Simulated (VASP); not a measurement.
# TlBi3 (Pm-3m) in VASP: single point with PBEsol

Aim: the single point of TlBi3 with PBEsol.

Program: VASP 6.6.1. These are calculated values, not measurements. Logs are shortened: lines on timing, memory, paths and dates and some standing lists are left out, and cuts for length are marked.

## 1. The cell of the first run

The structure is cubic, space group Pm-3m (No. 221). The conventional cell has a = 5.035 Å, b = 5.035 Å, c = 5.035 Å, α = 90.00°, β = 90.00°, γ = 90.00°. Tl (site symmetry m-3m) has 12 Bi at 3.56 Å within 4.7 Å. Within 4.7 Å of Bi (site symmetry 4/mmm) lie 4 Tl at 3.56 Å and 8 Bi at 3.56 Å.

## 2. Single point, PBEsol

INCAR

```
SYSTEM = TlBi3
  PREC = Accurate
  ENCUT = 520
  EDIFF = 1E-6
  ISMEAR = 1
  SIGMA = 0.15
  LREAL = .FALSE.
  LASPH = .TRUE.
  NELM = 60
  ALGO = Normal
  ISIF = 2
  LWAVE = .FALSE.
  LCHARG = .FALSE.
  GGA = PS
  NBANDS = 37
```

KPOINTS

```
Automatic mesh
0
G
  5 5 5
  0 0 0
```

POSCAR

```
TlBi3
1.0
    5.0351450000      0.0000000000      0.0000000000
    0.0000000000      5.0351450000      0.0000000000
    0.0000000000      0.0000000000      5.0351450000
Tl Bi
1 3
Direct
    0.0000000000      0.0000000000      0.0000000000
    0.0000000000      0.5000000000      0.5000000000
    0.5000000000      0.0000000000      0.5000000000
    0.5000000000      0.5000000000      0.0000000000
```

Potentials or basis: VASP PAW PBE potentials, release 64 (Tl_d, Bi_d).

On the command line:

```console
cat potpaw_PBE.64/Tl_d/POTCAR potpaw_PBE.64/Bi_d/POTCAR > POTCAR
mpirun -np 1 vasp_std > vasp.out
```

OUTCAR:

```text
SYSTEM = TlBi3
   PREC = Accurate
   ENCUT = 520
   EDIFF = 1E-6
   ISMEAR = 1
   LREAL = .FALSE.
   LASPH = .TRUE.
   NELM = 60
   ISIF = 2
   GGA = PS

 ion  position               nearest neighbor table
   1  0.000  0.000  0.000-   2 3.56   3 3.56   4 3.56   2 3.56   3 3.56   2 3.56   4 3.56   2 3.56
                             3 3.56   4 3.56   3 3.56   4 3.56
   2  0.000  0.500  0.500-   1 3.56   3 3.56   4 3.56   1 3.56   4 3.56   1 3.56   3 3.56   1 3.56
                             3 3.56   4 3.56   4 3.56   3 3.56
   3  0.500  0.000  0.500-   1 3.56   2 3.56   4 3.56   1 3.56   4 3.56   2 3.56   4 3.56   4 3.56
                             1 3.56   2 3.56   1 3.56   2 3.56
   4  0.500  0.500  0.000-   1 3.56   2 3.56   3 3.56   2 3.56   3 3.56   1 3.56   3 3.56   3 3.56
                             1 3.56   2 3.56   2 3.56   1 3.56

  LATTYP: Found a simple cubic cell.
 ALAT       =     5.0351450000

  Lattice vectors:

 A1 = (   5.0351450000,   0.0000000000,   0.0000000000)
 A2 = (   0.0000000000,   5.0351450000,   0.0000000000)
 A3 = (   0.0000000000,   0.0000000000,   5.0351450000)

Analysis of symmetry for initial positions (statically):
=====================================================================
 Subroutine PRICEL returns:
 Original cell was already a primitive cell.

 Routine SETGRP: Setting up the symmetry group for a
 simple cubic supercell.

 Subroutine GETGRP returns: Found 48 space group operations
 (whereof 48 operations were pure point group operations)
 out of a pool of 48 trial point group operations.

The static configuration has the point symmetry O_h .

Analysis of symmetry for dynamics (positions and initial velocities):
=====================================================================
 Subroutine PRICEL returns:
 Original cell was already a primitive cell.

 Routine SETGRP: Setting up the symmetry group for a
 simple cubic supercell.

 Subroutine GETGRP returns: Found 48 space group operations
 (whereof 48 operations were pure point group operations)
 out of a pool of 48 trial point group operations.

The dynamic configuration has the point symmetry O_h .

 Subroutine INISYM returns: Found 48 space group operations
 (whereof 48 operations are pure point group operations),
 and found     1 'primitive' translations

----------------------------------------------------------------------------------------

                                     Primitive cell

  volume of cell :     127.6544

  direct lattice vectors                    reciprocal lattice vectors
     5.035145000  0.000000000  0.000000000     0.198604012  0.000000000  0.000000000
     0.000000000  5.035145000  0.000000000     0.000000000  0.198604012  0.000000000
     0.000000000  0.000000000  5.035145000     0.000000000  0.000000000  0.198604012

  length of vectors
     5.035145000  5.035145000  5.035145000     0.198604012  0.198604012  0.198604012

  position of ions in fractional coordinates (direct lattice)
     0.000000000  0.000000000  0.000000000
     0.000000000  0.500000000  0.500000000
     0.500000000  0.000000000  0.500000000
     0.500000000  0.500000000  0.000000000

  ion indices of the primitive-cell ions
   primitive index   ion index
                 1           1
                 2           2
                 3           3
                 4           4

----------------------------------------------------------------------------------------

 KPOINTS: Automatic mesh

Automatic generation of k-mesh.
 Grid dimensions read from file:
 generate k-points for:    5    5    5

 Generating k-lattice:

  Cartesian coordinates                     Fractional coordinates (reciprocal lattice)
     0.039720802  0.000000000  0.000000000     0.200000000  0.000000000  0.000000000
     0.000000000  0.039720802  0.000000000     0.000000000  0.200000000  0.000000000
     0.000000000  0.000000000  0.039720802     0.000000000  0.000000000  0.200000000

  Length of vectors
     0.039720802  0.039720802  0.039720802

  Shift w.r.t. Gamma in fractional coordinates (k-lattice)
     0.000000000  0.000000000  0.000000000

 Subroutine IBZKPT returns following result:
 ===========================================

 Found     10 irreducible k-points:

 Following reciprocal coordinates:
            Coordinates               Weight
  0.000000  0.000000  0.000000      1.000000
  0.200000  0.000000  0.000000      6.000000
  0.400000  0.000000  0.000000      6.000000
  0.200000  0.200000  0.000000     12.000000
  0.400000  0.200000  0.000000     24.000000
  0.400000  0.400000  0.000000     12.000000
  0.200000  0.200000  0.200000      8.000000
  0.400000  0.200000  0.200000     24.000000
  0.400000  0.400000  0.200000     24.000000
  0.400000  0.400000  0.400000      8.000000
   k-points           NKPTS =     10   k-points in BZ     NKDIM =     10   number of bands    NBANDS=     37
   number of dos      NEDOS =    301   number of ions     NIONS =      4
   total plane-waves  NPLWV =  64000
   dimension x,y,z NGX =    40 NGY =   40 NGZ =   40
   dimension x,y,z NGXF=    80 NGYF=   80 NGZF=   80
   ions per type =               1   3
   NGX,Y,Z   is equivalent  to a cutoff of  13.21, 13.21, 13.21 a.u.
   NGXF,Y,Z  is equivalent  to a cutoff of  26.41, 26.41, 26.41 a.u.
 SYSTEM =  TlBi3
   PREC   = accura    normal or accurate (medium, high low for compatibility)
   ISTART =      0    job   : 0-new  1-cont  2-samecut
   ICHARG =      2    charge: 1-file 2-atom 10-const
   ISPIN  =      1    spin polarized calculation?
   LNONCOLLINEAR =      F non collinear calculations
   LSORBIT =      F    spin-orbit coupling
   LASPH  =      T    aspherical Exc in radial PAW
   ENCUT  =  520.0 eV  38.22 Ry    6.18 a.u.   9.36  9.36  9.36*2*pi/ulx,y,z
   NELM   =     60;   NELMIN=  2; NELMDL= -5     # of ELM steps
   EDIFF  = 0.1E-05   stopping-criterion for ELM
   LREAL  =      F    real-space projection
   EDIFFG = 0.1E-04   stopping-criterion for IOM
   NSW    =      0    number of steps for IOM
   IBRION =     -1    ionic relax: 0-MD 1-quasi-New 2-CG
   NFREE  =      0    steps in history (QN), initial steepest desc. (CG)
   ISIF   =      2    stress and relaxation
   ISYM   =      2    0-nonsym 1-usesym 2-fastsym
   POTIM  = 0.5000    time-step for ionic-motion
   TEBEG  =    0.0;   TEEND  =   0.0 temperature during run
   PSTRESS=    0.0 pullay stress
   NELECT =      58.0000    total number of electrons
   NUPDOWN=      -1.0000    fix difference up-down
   EMIN   =  10.00;   EMAX   =-10.00  energy-range for DOS
   EFERMI =   0.00;   METHOD = LEGACY
   ISMEAR =     1;   SIGMA  =   0.15  broadening in eV -4-tet -1-fermi 0-gaus
   EFERMI_NEDOS =   21; number of points for ismear=-14 and -15
   IALGO  =     38    algorithm
   IMIX   =      4    mixing-type and parameters
     AMIX     =   0.40;   BMIX     =  1.00
     AMIX_MAG =   1.60;   BMIX_MAG =  1.00
  volume/ion in A,a.u.               =      31.91       215.36
  Fermi-wavevector in a.u.,A,eV,Ry     =   1.258555  2.378324 21.551092  1.583961
  Thomas-Fermi vector in A             =   2.392159
   LORBIT       =      0    0 simple, 1 ext, 2 COOP (PROOUT), +10 PAW based schemes
   GGA     = PS    functional components
   LHFCALC =     F    Hartree Fock is set to
   AEXX    =    0.0000 exact exchange contribution
   IVDW    =     0    specifies the selected vdW correction
   LEPSILON=     F    determine dielectric tensor
   LRPA    =     F    only Hartree local field effects (RPA)
 non-spin polarized calculation
 Methfessel and Paxton  Order N= 1 SIGMA  =   0.15
  energy-cutoff  :      520.00
  volume of cell :      127.65
 maximum number of plane-waves:      3470
 NGX is ok and might be reduce to    40
   NGX = 19   NGY = 19   NGZ = 19

 number of electron      58.0000036 magnetization

 Free energy of the ion-electron system (eV)
  ---------------------------------------------------
  ext. energy  EPLUGINS =         0.00000000
  ---------------------------------------------------
  free energy    TOTEN  =       -15.25277272 eV

  energy without entropy =      -15.23368151  energy(sigma->0) =      -15.24640899

 E-fermi :   6.9588     XC(G=0): -10.1954

 val. band max:        6.9516625125   @ k =   0.2000   0.2000   0.0000
 cond. band min:       6.9603961185   @ k =   0.2000   0.0000   0.0000
 fundamental gap:      0.0087336060
 Fermi energy:         6.9587752153

 k-point     1 :       0.0000    0.0000    0.0000
  band No.  band energies     occupation
      1     -16.0185      2.00000
      2     -16.0185      2.00000
      3     -16.0185      2.00000
      4     -16.0043      2.00000
      5     -15.9428      2.00000
      6     -15.9428      2.00000
[... 29 lines left out ...]
     36      11.7309      0.00000
     37      12.8500      0.00000

 k-point     2 :       0.2000    0.0000    0.0000
  band No.  band energies     occupation
      1     -16.0166      2.00000
      2     -16.0013      2.00000
      3     -16.0013      2.00000
      4     -15.9945      2.00000
      5     -15.9419      2.00000
      6     -15.9338      2.00000
[... 29 lines left out ...]
     36      12.4013      0.00000
     37      12.4013      0.00000

 k-point     3 :       0.4000    0.0000    0.0000
  band No.  band energies     occupation
      1     -16.0134      2.00000
      2     -15.9726      2.00000
      3     -15.9565      2.00000
      4     -15.9565      2.00000
      5     -15.9401      2.00000
      6     -15.9217      2.00000
[... 29 lines left out ...]
     36      11.1348      0.00000
     37      13.1256      0.00000
[... 201 lines left out ...]
 k-point     9 :       0.4000    0.4000    0.2000
  band No.  band energies     occupation
      1     -15.9763      2.00000
      2     -15.9672      2.00000
      3     -15.9596      2.00000
      4     -15.9594      2.00000
      5     -15.9421      2.00000
      6     -15.9353      2.00000
[... 29 lines left out ...]
     36      12.3613      0.00000
     37      13.8713      0.00000

 k-point    10 :       0.4000    0.4000    0.4000
  band No.  band energies     occupation
      1     -15.9776      2.00000
      2     -15.9687      2.00000
      3     -15.9687      2.00000
      4     -15.9601      2.00000
      5     -15.9601      2.00000
      6     -15.9521      2.00000
[... 29 lines left out ...]
     36      12.5344      0.00000
     37      14.3046      0.00000

------------------------ aborting loop because EDIFF is reached ----------------------------------------

  FORCE on cell =-STRESS in cart. coord.  units (eV):
  Direction    XX          YY          ZZ          XY          YZ          ZX
  --------------------------------------------------------------------------------------
  -------------------------------------------------------------------------------------
  Total       -2.0522151     -2.0522151     -2.0522151      0.0000000      0.0000000     -0.0000000
  in kB      -25.7571332    -25.7571332    -25.7571332      0.0000000      0.0000000     -0.0000000
  external PRESSURE =     -25.7571332 kB  Pullay stress =       0.0000000 kB

 VOLUME and BASIS-vectors are now :
 -----------------------------------------------------------------------------
  energy-cutoff  :      520.00
  volume of cell :      127.65
      direct lattice vectors                 reciprocal lattice vectors
     5.035145000  0.000000000  0.000000000     0.198604012  0.000000000  0.000000000
     0.000000000  5.035145000  0.000000000     0.000000000  0.198604012  0.000000000
     0.000000000  0.000000000  5.035145000     0.000000000  0.000000000  0.198604012

 POSITION                                       TOTAL-FORCE (eV/Angst)
 -----------------------------------------------------------------------------------
      0.00000      0.00000      0.00000         0.000000      0.000000      0.000000
      0.00000      2.51757      2.51757         0.000000      0.000000      0.000000
      2.51757      0.00000      2.51757         0.000000      0.000000      0.000000
      2.51757      2.51757      0.00000         0.000000      0.000000      0.000000
 -----------------------------------------------------------------------------------
    total drift:                               -0.000000     -0.000000     -0.000000

  FREE ENERGIE OF THE ION-ELECTRON SYSTEM (eV)
  ---------------------------------------------------
  free  energy   TOTEN  =       -15.2527727244 eV

  energy  without entropy=      -15.2336815147  energy(sigma->0) =      -15.24640899
```

Run time: 18 s. Hardware: 1 thread of Intel Xeon 6975P-C (Granite Rapids), shared host; peak memory 0.25 GiB.

Results:

```
Free energy            : -15.2528 eV
Pressure               : -2.6 GPa
Band gap on the k mesh : zero (bands 29 and 30 overlap by 2.82 eV)
```

Caveat: the PAW data sets were made with another functional, which shifts forces and pressure a little; spin-orbit coupling is left out, which moves the levels of the heavy elements.
